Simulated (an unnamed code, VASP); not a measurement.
**BAs in two plane-wave programs**

Wanted: the spread between two codes on one cell, functional and k mesh.

Main program and level: unnamed code; plane waves, with VASP 6.6.1 beside it; zone-centre phonons at r2SCAN.

**1. Set-up**

The structure is cubic, space group F-43m (No. 216). The conventional cell has a = 4.787 Å, b = 4.787 Å, c = 4.787 Å, α = 90.00°, β = 90.00°, γ = 90.00°. As has 4 B at 2.07 Å nearest. Nearest to B lie 4 As at 2.07 Å. Farther neighbours are not listed.

**2. The unnamed code: zone-centre phonons, r2SCAN**

The unnamed code runs on its default PAW (the set named soft_2) files.

Second derivatives magnify differences that forces hide, and they need a tight electronic threshold.

The input, input.yaml:

```yaml
crystal:
  lattice:
    - [0.0, 2.393284429, 2.393284429]
    - [2.393284429, 0.0, 2.393284429]
    - [2.393284429, 2.393284429, 0.0]
  atoms:
    - { symbol: As, position: [0.75, 0.75, 0.75] }
    - { symbol: B, position: [0.0, 0.0, 0.0] }
hamiltonian:
  xc: r2scan
  pseudopotentials: { kind: paw }
kpoints:
  mp_grid: { grid: [8, 8, 8] }
scf:
  occupations: { method: gaussian, width: 0.03 }
phonons:
  method: dfpt
  qpoints: [[0, 0, 0]]
```

Run with:

```console
$ dft run input.yaml --threads 4 --pin off --max-ram 9216MiB --backend cpu --events-out ev --progress --plain --runs-dir out
```

Numbers of over 12 decimals in the logs are rounded to 6 here.

The program printed:

```text
Engine: dft, aarch64-unknown-linux-gnu
Pseudopotentials: kind: paw
Pseudopotential: As, paw, valence charge 15, recommended cutoff 500 eV (meta_gga), As.paw
Pseudopotential: B, paw, valence charge 3, recommended cutoff 500 eV (meta_gga), B.paw
Functional definition: r2SCAN
  parameter k0 = 0.174
  parameter k1 = 0.065
  parameter a1 = 4.9479
  exchange = r2scan_x(k0 = k0, k1 = k1, a1 = a1)
  correlation = r2scan_c
Crystal: 2 atoms, lattice volume = 27.417 Å³
Basis set: ecut = 500 eV, 725 PW (Γ), exchange–correlation on 125×125×125 points (125 copies of the dense FFT grid, shifted against one another)
Bands: 13, of which v1, the nominal top of the filled ones, is band 9 counted from 1 (8 counted from 0)
Symmetry: 24 space group operations
k-points: 95 of 512 (irreducible under 4 space group operations, time reversal used)
Non-local potential: As, projectors of the file, l = 0: 2, l = 1: 2, l = 2: 3, l = 3: 1
Non-local potential: B, projectors of the file, l = 0: 2, l = 1: 2, l = 2: 1
PAW form: soft (Blöchl's): semilocal exchange-correlation on the pseudo side does not see the compensation charge
PAW frozen core: As, regenerated for the run's functional (the file was generated under x = pbe(κ = 0.804, μ = 0.219515), c = pbe(β = 0.066725))
PAW frozen core: B, regenerated for the run's functional (the file was generated under x = pbe(κ = 0.804, μ = 0.219515), c = pbe(β = 0.066725))
PAW one-centre angular grid: As, 590 points (default); XC on 160 Gauss nodes
PAW one-centre angular grid: B, 302 points (default); XC on 160 Gauss nodes
Initial density: superposition of atomic densities (neutral atoms: chi_scale 0, normalization atom), corrected by the library's trained network
Initial wavefunctions: pseudopotential atomic-orbital guess
Functional: x = r2scan, c = r2scan; τ floored in thin density (d = 2e-4 eV/Å³)
SCF iter   1: F=—  HF=-5021.315326 eV  |F-HF|=—  |Δ(HF+E_count)|=         —  Δρ=5.88e-3  dr2=1.05e-2  dr2_τ=9.39e-2  ethr=1.77e-3  ⟨swp⟩=5.8  Hψ=7148  notcnv=0
preconditioner: auto → none  [insulator: Δε(μ)=1.357 eV  Ē_g=13.146 eV  σ=0.030 eV  W_gap=1.00  n_scr=8 (ndim 8)  ℏωp=20.1 eV  f_vac=0.001  D(μ)=0.00/eV (n_scr^D=0)  ε∞_Penn≈3.3]
SCF iter   2: F=—  HF=-5021.339418 eV  |F-HF|=—  |Δ(HF+E_count)|=   2.41e-2  Δρ=2.43e-3  dr2=8.71e-4  dr2_τ=1.14e-4  ethr=5.86e-5  ⟨swp⟩=2.4  Hψ=3267  notcnv=0
SCF iter   3: F=—  HF=-5021.339492 eV  |F-HF|=—  |Δ(HF+E_count)|=   7.47e-5  Δρ=1.32e-3  dr2=2.13e-4  dr2_τ=3.16e-6  ethr=4.84e-6  ⟨swp⟩=2.0  Hψ=2086  notcnv=0
SCF iter   4: F=—  HF=-5021.339555 eV  |F-HF|=—  |Δ(HF+E_count)|=   6.26e-5  Δρ=1.29e-4  dr2=2.24e-6  dr2_τ=1.12e-7  ethr=1.18e-6  ⟨swp⟩=1.0  Hψ=1235  notcnv=0
SCF iter   5: F=—  HF=-5021.339555 eV  |F-HF|=—  |Δ(HF+E_count)|=   7.88e-8  Δρ=2.04e-5  dr2=5.40e-8  dr2_τ=2.64e-9  ethr=1.25e-8  ⟨swp⟩=2.0  Hψ=1504  notcnv=0
SCF iter   6: F=—  HF=-5021.339555 eV  |F-HF|=—  |Δ(HF+E_count)|=  9.91e-10  Δρ=7.43e-6  dr2=9.73e-9  dr2_τ=2.94e-10  ethr=3.00e-10  ⟨swp⟩=2.0  Hψ=2090  notcnv=0
SCF iter   7: F=—  HF=-5021.339555 eV  |F-HF|=—  |Δ(HF+E_count)|=   4.21e-9  Δρ=1.41e-6  dr2=5.16e-10  dr2_τ=1.38e-11  ethr=5.41e-11  ⟨swp⟩=2.0  Hψ=1583  notcnv=0
SCF iter   8: F=—  HF=-5021.339555 eV  |F-HF|=—  |Δ(HF+E_count)|=  1.34e-10  Δρ=2.09e-7  dr2=1.24e-11  dr2_τ=5.46e-13  ethr=2.87e-12  ⟨swp⟩=2.0  Hψ=1482  notcnv=0
SCF iter   9: F=-5021.339555 eV  HF=-5021.339555 eV  |F-HF|=0.00e0  |Δ(HF+E_count)|=  1.82e-12  Δρ=1.36e-8  dr2=3.21e-14  dr2_τ=1.02e-15  ethr=1.00e-12  ⟨swp⟩=5.1  Hψ=4633  notcnv=0
SCF 1 converged in 9 iterations: F = -5021.339555 eV  dr2 = 3.21e-14
  greatest PAW one-centre occupation: 0.999 electrons in one spin orbital (limit 2), on the As atom at site 0 (counted from 0), in its partial waves of l = 2
DFPT response loops at Γ: preconditioner auto → none (the input reference at scf.mixing.eps_inf says where Resta's filter doesn't serve); β = 0.50; Broyden in place of MSR1
SCF converged after 9 iterations
Free energy (F): -5021.339555 eV
Harris-Foulkes:  -5021.339555 eV  (|F-HF|=0.00e0)
Internal energy: -5021.339555 eV  (E = F + TS)
E sigma→0 (E₀):  -5021.339555 eV
Fermi energy:    11.635702 eV
--- Per-component energies (eV) ---
  E_band       = -224.076593
  E_kinetic    = 151.347332
  E_local      = -1699.619442  (includes V_loc(G=0)·N_el)
  E_nonlocal   = -657.635693
  E_hartree    = 943.103510
  E_xc         = -105.576798
  E_vxc        = -125.510951  (∫ρ·V_xc dr)
  E_paw        = -1929.157616  (= ΣΔE_a)
  E_vpaw       = 214.889207  (= ΣTr[D̂ρ^β])
  E_aug_tail   = -0.000007  (compensation charges beyond the density's cutoff)
  E_vtau       = 6.245945  (kinetic-family band-sum trace: ∫τ·v_τ [+ j·A + Jᵃ·Aᵃ] dr)
  E_ewald      = -1722.324990
  E_core_change = -1.475850  (= ΣΔE_core)
  E_smearing   = -0.000000  (= −TS)
  E_closure    = 0.000000  (closes the sum)
  Σ components = -5021.339555   (vs F -5021.339555, Δ=0.00e0)
--- Band table (eV; the first three rows and the last of 95) ---
  k-point 0: bands = [... 5 lower, -5.1654, 10.9422, 10.9422, 10.9422, 14.3769, 14.3769, 14.3769, 15.9816]
  k-point 1: bands = [... 5 lower, -4.8975, 8.8766, 10.4773, 10.4773, 14.5810, 14.9911, 14.9911, 17.3063]
  k-point 2: bands = [... 5 lower, -4.1174, 5.7668, 9.7248, 9.7248, 14.2614, 15.8460, 15.8460, 19.4326]
  k-point 94: bands = [... 5 lower, -0.5715, 2.3656, 5.2431, 5.5426, 16.6420, 17.3719, 18.1259, 18.3159]
--- Phonons (Γ-DFPT): 2 representative perturbations + reference, on 95 of 512 k-points (Σ response iterations 11) ---
  k mesh reduced under 4 symmetry operations, with k and −k counted as one. Each operation leaves every solved perturbation unchanged. A smaller set is not considered because the functional reads the kinetic-energy density
  ASR residual: 2.145e-4 → 0.000e0 eV/Å²; symmetrization residual: 2.180e-6 eV/Å²
  ASR residual per site (eV/Å²): 6.74e-5 2.15e-4
  Γ frequencies (cm⁻¹): 0.00 0.00 0.00 696.21 696.21 696.21
  non-analytic LO–TO correction: not included (Born effective charges unavailable; polar crystals: no LO–TO splitting at Γ)
--- Phonons (arbitrary-q DFPT): 1 explicit q-point ---
  q = [0, 0, 0] (of the zone-centre solve; hermiticity 2.59e-7, symmetrization 2.15e-13): -0.00 -0.00 0.00 696.21 696.21 696.21
  sum rule: each row above includes the acoustic sum rule's correction from the zone centre's row sums; it moved no ω² by more than (2.32 cm⁻¹)²
```

Wall time 19 s (4 threads of Arm Neoverse N1, shared host); peak memory 0.79 GiB.

**3. VASP: zone-centre phonons, r2SCAN**

The same cell, functional, mesh and smearing now go to VASP, with its own data sets and cutoff.

Lines of VASP's logs that name or quote its potential files are left out.

The input, INCAR:

```
SYSTEM = BAs
PREC = Accurate
ENCUT = 450
EDIFF = 1E-08
NELM = 100
ISMEAR = 0
SIGMA = 0.03
LREAL = .FALSE.
ALGO = Normal
METAGGA = R2SCAN
LASPH = .TRUE.
NBANDS = 10
LORBIT = 11
LWAVE = .FALSE.
LCHARG = .FALSE.
KPAR = 2
IBRION = 6
NFREE = 2
POTIM = 0.015
NSW = 1
ISIF = 2
```

The input, POSCAR:

```
BAs
1.0
    0.0000000000      2.3932844290      2.3932844290
    2.3932844290      0.0000000000      2.3932844290
    2.3932844290      2.3932844290      0.0000000000
As B
1 1
Direct
    0.7500000000      0.7500000000      0.7500000000
    0.0000000000      0.0000000000      0.0000000000
```

The input, KPOINTS:

```
Automatic mesh
0
Gamma
8 8 8
0 0 0
```

The projector-augmented-wave data sets are As and B (PBE family, release 64).

Run with:

```console
$ mpirun -np 2 vasp_std
```

The program printed:

```text
[banner, memory and clock lines left out]
running    2 mpi-ranks, on    1 nodes
 distrk:  each k-point on    1 cores,    2 groups
 distr:  one band on    1 cores,    1 groups

 POSCAR found type information on POSCAR AsB
 POSCAR found :  2 types and       2 ions
|                                                                             |
|               ----> ADVICE to this user running VASP <----                  |
|                                                                             |
|     You enforced a specific xc type in the INCAR file but a different       |
|     [... a line on the potential file left out ...]
|     I HOPE YOU KNOW WHAT YOU ARE DOING!                                     |
|                                                                             |

 LDA part: xc-table for (None), standard interpolation
 POSCAR, INCAR and KPOINTS ok, starting setup
 FFT: planning ... GRIDC
 FFT: planning ... GRID_SOFT
 FFT: planning ... GRID
 WAVECAR not read
 entering main loop
       N       E                     dE             d eps       ncg     rms          rms(c)
DAV:   1     0.192804431320E+00    0.19280E+00   -0.36508E+03   580   0.649E+02
DAV:   2    -0.231914351671E+02   -0.23384E+02   -0.22153E+02   828   0.106E+02
DAV:   3    -0.238409000138E+02   -0.64946E+00   -0.64795E+00   686   0.169E+01
DAV:   4    -0.238425812658E+02   -0.16813E-02   -0.16812E-02   700   0.987E-01
DAV:   5    -0.238425837880E+02   -0.25222E-05   -0.25222E-05   708   0.391E-02    0.494E+00
DAV:   6    -0.222863561769E+02    0.15562E+01   -0.95741E-01   622   0.538E+00    0.279E+00
DAV:   7    -0.222546251793E+02    0.31731E-01   -0.18671E-01   710   0.238E+00    0.960E-01
DAV:   8    -0.222523713783E+02    0.22538E-02   -0.15818E-02   656   0.983E-01    0.914E-02
DAV:   9    -0.222525643203E+02   -0.19294E-03   -0.36031E-04   674   0.148E-01    0.459E-02
DAV:  10    -0.222526223972E+02   -0.58077E-04   -0.34847E-05   652   0.564E-02    0.159E-02
DAV:  11    -0.222526238410E+02   -0.14438E-05   -0.57918E-06   680   0.221E-02    0.641E-03
DAV:  12    -0.222526244117E+02   -0.57078E-06   -0.14654E-07   656   0.294E-03    0.667E-04
DAV:  13    -0.222526245603E+02   -0.14852E-06   -0.13900E-08   566   0.850E-04    0.791E-04
DAV:  14    -0.222526245414E+02    0.18817E-07   -0.73521E-10   380   0.250E-04    0.243E-05
DAV:  15    -0.222526245376E+02    0.38258E-08   -0.46725E-11   362   0.560E-05
   1 F= -.22252625E+02 E0= -.22252625E+02  d E =-.151275E-18
[...]
2 F= -.22250712E+02 E0= -.22250712E+02  d E =-.135686E-19
[...]
3 F= -.22250712E+02 E0= -.22250712E+02  d E =-.135710E-19
[...]
4 F= -.22250713E+02 E0= -.22250713E+02  d E =-.133799E-19
 Finite differences progress:
  Degree of freedom:   2/  2
  Displacement:        1/  2
  Total:               3/  4
 bond charge predicted
       N       E                     dE             d eps       ncg     rms          rms(c)
DAV:   1    -0.222502209728E+02    0.49181E-03   -0.48226E-01  1918   0.468E+00    0.139E-01
DAV:   2    -0.222507543162E+02   -0.53334E-03   -0.43648E-03  2322   0.479E-01    0.760E-02
DAV:   3    -0.222507014867E+02    0.52830E-04   -0.44485E-04  2158   0.135E-01    0.127E-02
DAV:   4    -0.222507099521E+02   -0.84654E-05   -0.27641E-05  2214   0.410E-02    0.716E-03
DAV:   5    -0.222507129328E+02   -0.29807E-05   -0.27942E-06  2090   0.160E-02    0.711E-04
DAV:   6    -0.222507128480E+02    0.84728E-07   -0.37356E-08  2536   0.137E-03    0.421E-04
DAV:   7    -0.222507128136E+02    0.34404E-07   -0.55211E-09  1332   0.579E-04    0.110E-04
DAV:   8    -0.222507128037E+02    0.99100E-08   -0.45454E-10  1212   0.177E-04
   5 F= -.22250713E+02 E0= -.22250713E+02  d E =-.134641E-19
 Finite differences progress:
  Degree of freedom:   2/  2
  Displacement:        2/  2
  Total:               4/  4
```

OUTCAR, selected parts (step 3):

```text
ion  position               nearest neighbor table
   1  0.750  0.750  0.750-   2 2.07   2 2.07   2 2.07   2 2.07
   2  0.000  0.000  0.000-   1 2.07   1 2.07   1 2.07   1 2.07

  LATTYP: Found a face centered cubic cell.
 ALAT       =     4.7865688580

 Subroutine GETGRP returns: Found 24 space group operations
 (whereof 24 operations were pure point group operations)

The static configuration has the point symmetry T_d .

 Found     29 irreducible k-points:

   k-points           NKPTS =     29   k-points in BZ     NKDIM =     29   number of bands    NBANDS=     10

   dimension x,y,z NGX =    24 NGY =   24 NGZ =   24
   dimension x,y,z NGXF=    48 NGYF=   48 NGZF=   48

   ENCUT  =  450.0 eV  33.07 Ry    5.75 a.u.   5.85  5.85  5.85*2*pi/ulx,y,z

   NELECT =       8.0000    total number of electrons

 k-points in reciprocal lattice and weights: Automatic mesh
   0.00000000  0.00000000  0.00000000       0.002
   0.12500000  0.00000000  0.00000000       0.016
   0.25000000  0.00000000  0.00000000       0.016
   0.37500000  0.00000000  0.00000000       0.016
   0.50000000  0.00000000  0.00000000       0.008
   0.12500000  0.12500000  0.00000000       0.012
   0.25000000  0.12500000  0.00000000       0.047
   0.37500000  0.12500000  0.00000000       0.047
   0.50000000  0.12500000  0.00000000       0.047
[...]
-0.37500000  0.50000000  0.12500000       0.023
  -0.25000000  0.50000000  0.25000000       0.012

 average (electrostatic) potential at core
       1 -53.3793       2 -28.2321

 E-fermi :   6.2483

 k-point     1 :       0.0000    0.0000    0.0000
  band No.  band energies     occupation
      1     -10.1443      2.00000
      2       5.8458      2.00000
      3       5.9589      2.00000
      4       6.0697      2.00000
      5       9.3105      0.00000
      6       9.3946      0.00000
      7       9.4818      0.00000
      8      11.0299      0.00000
      9      16.3031      0.00000
    ...

 k-point     2 :       0.1250    0.0000    0.0000
  band No.  band energies     occupation
      1      -9.8764      2.00000
      2       3.8501      2.00000
      3       5.4561      2.00000
      4       5.5847      2.00000
      5       9.6231      0.00000
      6       9.9395      0.00000
      7      10.0542      0.00000
      8      12.3438      0.00000
      9      17.2579      0.00000
    ...

 k-point     3 :       0.2500    0.0000    0.0000
  band No.  band energies     occupation
      1      -9.0961      2.00000
      2       0.7525      2.00000
      3       4.6983      2.00000
      4       4.8159      2.00000
      5       9.3016      0.00000
      6      10.7959      0.00000
      7      10.9375      0.00000
      8      14.4522      0.00000
      9      17.6721      0.00000
    ...

  Total        0.0026750      0.0059983      0.0059983      0.0000000      0.1000537      0.0000000
  in kB        0.1563253      0.3505314      0.3505314      0.0000000      5.8469700      0.0000000
  external PRESSURE =       0.2857960 kB  Pullay stress =       0.0000000 kB

  energy-cutoff  :      450.00
  volume of cell :       27.42
      direct lattice vectors                 reciprocal lattice vectors
     0.000000000  2.393284429  2.393284429    -0.208917918  0.208917918  0.208917918
     2.393284429  0.000000000  2.393284429     0.208917918 -0.208917918  0.208917918
     2.393284429  2.393284429  0.000000000     0.208917918  0.208917918 -0.208917918

 POSITION                                       TOTAL-FORCE (eV/Angst)
 -----------------------------------------------------------------------------------
      3.58993      3.58993      3.58993        -0.255016      0.000000      0.000000
     -0.01500      0.00000      0.00000         0.255016      0.000000      0.000000
 -----------------------------------------------------------------------------------
    total drift:                               -0.000207     -0.000001     -0.000001

  FREE ENERGIE OF THE ION-ELECTRON SYSTEM (eV)
  ---------------------------------------------------
  free  energy   TOTEN  =       -22.2507128037 eV

  energy  without entropy=      -22.2507128037  energy(sigma->0) =      -22.25071280

 Eigenvectors and eigenvalues of the dynamical matrix
 ----------------------------------------------------

   1 f  =   20.971903 THz   131.770355 2PiTHz  699.547395 cm-1    86.732784 meV
             X         Y         Z           dx          dy          dz
      3.589927  3.589927  3.589927     0.000000    0.355131   -0.000000
      0.000000  0.000000  0.000000     0.000000   -0.934817   -0.000000

   2 f  =   20.971903 THz   131.770355 2PiTHz  699.547395 cm-1    86.732784 meV
             X         Y         Z           dx          dy          dz
      3.589927  3.589927  3.589927     0.000000    0.000000   -0.355131
      0.000000  0.000000  0.000000     0.000000    0.000000    0.934817

   3 f  =   20.971903 THz   131.770355 2PiTHz  699.547395 cm-1    86.732784 meV
             X         Y         Z           dx          dy          dz
      3.589927  3.589927  3.589927     0.355131    0.000000   -0.000000
      0.000000  0.000000  0.000000    -0.934817    0.000000   -0.000000

   4 f/i=    0.000540 THz     0.003390 2PiTHz    0.017999 cm-1     0.002232 meV
             X         Y         Z           dx          dy          dz
      3.589927  3.589927  3.589927     0.079919    0.144879    0.920057
      0.000000  0.000000  0.000000     0.030361    0.055038    0.349524

   5 f/i=    0.000540 THz     0.003390 2PiTHz    0.017999 cm-1     0.002232 meV
             X         Y         Z           dx          dy          dz
      3.589927  3.589927  3.589927    -0.514917    0.776359   -0.077524
      0.000000  0.000000  0.000000    -0.195614    0.294934   -0.029451

   6 f/i=    0.000540 THz     0.003390 2PiTHz    0.017999 cm-1     0.002232 meV
             X         Y         Z           dx          dy          dz
      3.589927  3.589927  3.589927    -0.776116   -0.500159    0.146174
      0.000000  0.000000  0.000000    -0.294841   -0.190007    0.055531

 ELASTIC MODULI CONTR FROM IONIC RELAXATION (kBar)
 Direction    XX          YY          ZZ          XY          YZ          ZX
 --------------------------------------------------------------------------------
 XX          -0.0000     -0.0000     -0.0000      0.0000     -0.0000      0.0000
 YY          -0.0000     -0.0000     -0.0000      0.0000      0.0000      0.0000
 ZZ          -0.0000     -0.0000     -0.0000      0.0000      0.0000      0.0000
 XY           0.0000      0.0000      0.0000   -152.9583      0.0000      0.0000
 YZ          -0.0000      0.0000      0.0000      0.0000   -152.9583      0.0000
 ZX           0.0000      0.0000      0.0000      0.0000      0.0000   -152.9583
 --------------------------------------------------------------------------------

 total charge
# of ion       s       p       d       tot
------------------------------------------
    1        1.172   1.692   0.091   2.955
    2        0.668   1.158   0.000   1.827
--------------------------------------------------
tot          1.840   2.851   0.091   4.782

[... 3 further parts left out ...]
```

The last energy, forces, stress and levels in OUTCAR belong to the last displaced cell, not to the cell of POSCAR.

**4. Comparison**

Known differences besides the PAW data sets themselves: VASP keeps PBE cores, the unnamed code makes them for the functional; the data sets hold 18 valence electrons in the unnamed code (default PAW (the set named soft_2) files) and 8 in VASP; the cutoff is 500 eV in the unnamed code and 450 eV in VASP; VASP uses finite displacements, the unnamed code perturbation theory. Total energies have different zeros and are not compared.

The two programs side by side:

```tsv
quantity	unnamed code	VASP	difference
mode 4 to 6 (cm⁻¹)	696.2	699.5	-0.48 %
```

**5. Results**

```
difference in mode 4 to 6 (zone-centre phonons, r2SCAN) : -0.48 %
```

**Reading.** The difference in mode 4 to 6 is -0.48 % (zone-centre phonons, r2SCAN), within the 3 % picked in this series as the mark of a large difference. Differences of this kind measure data sets and numerical settings, not the functional's error against experiment.

[Lines on the potential files, build, host, timing and source positions are cut from VASP's logs without a mark.]

[Logs are printed without paths, hosts, clocks, repeated set-up lines and the standing remarks that a program may print on its own settings, such as how far it seeks lower states.]

[Hosts, paths, dates, database ids (printed as entryN), source tags and the programs' standing remarks are cut or masked in the printed files.]
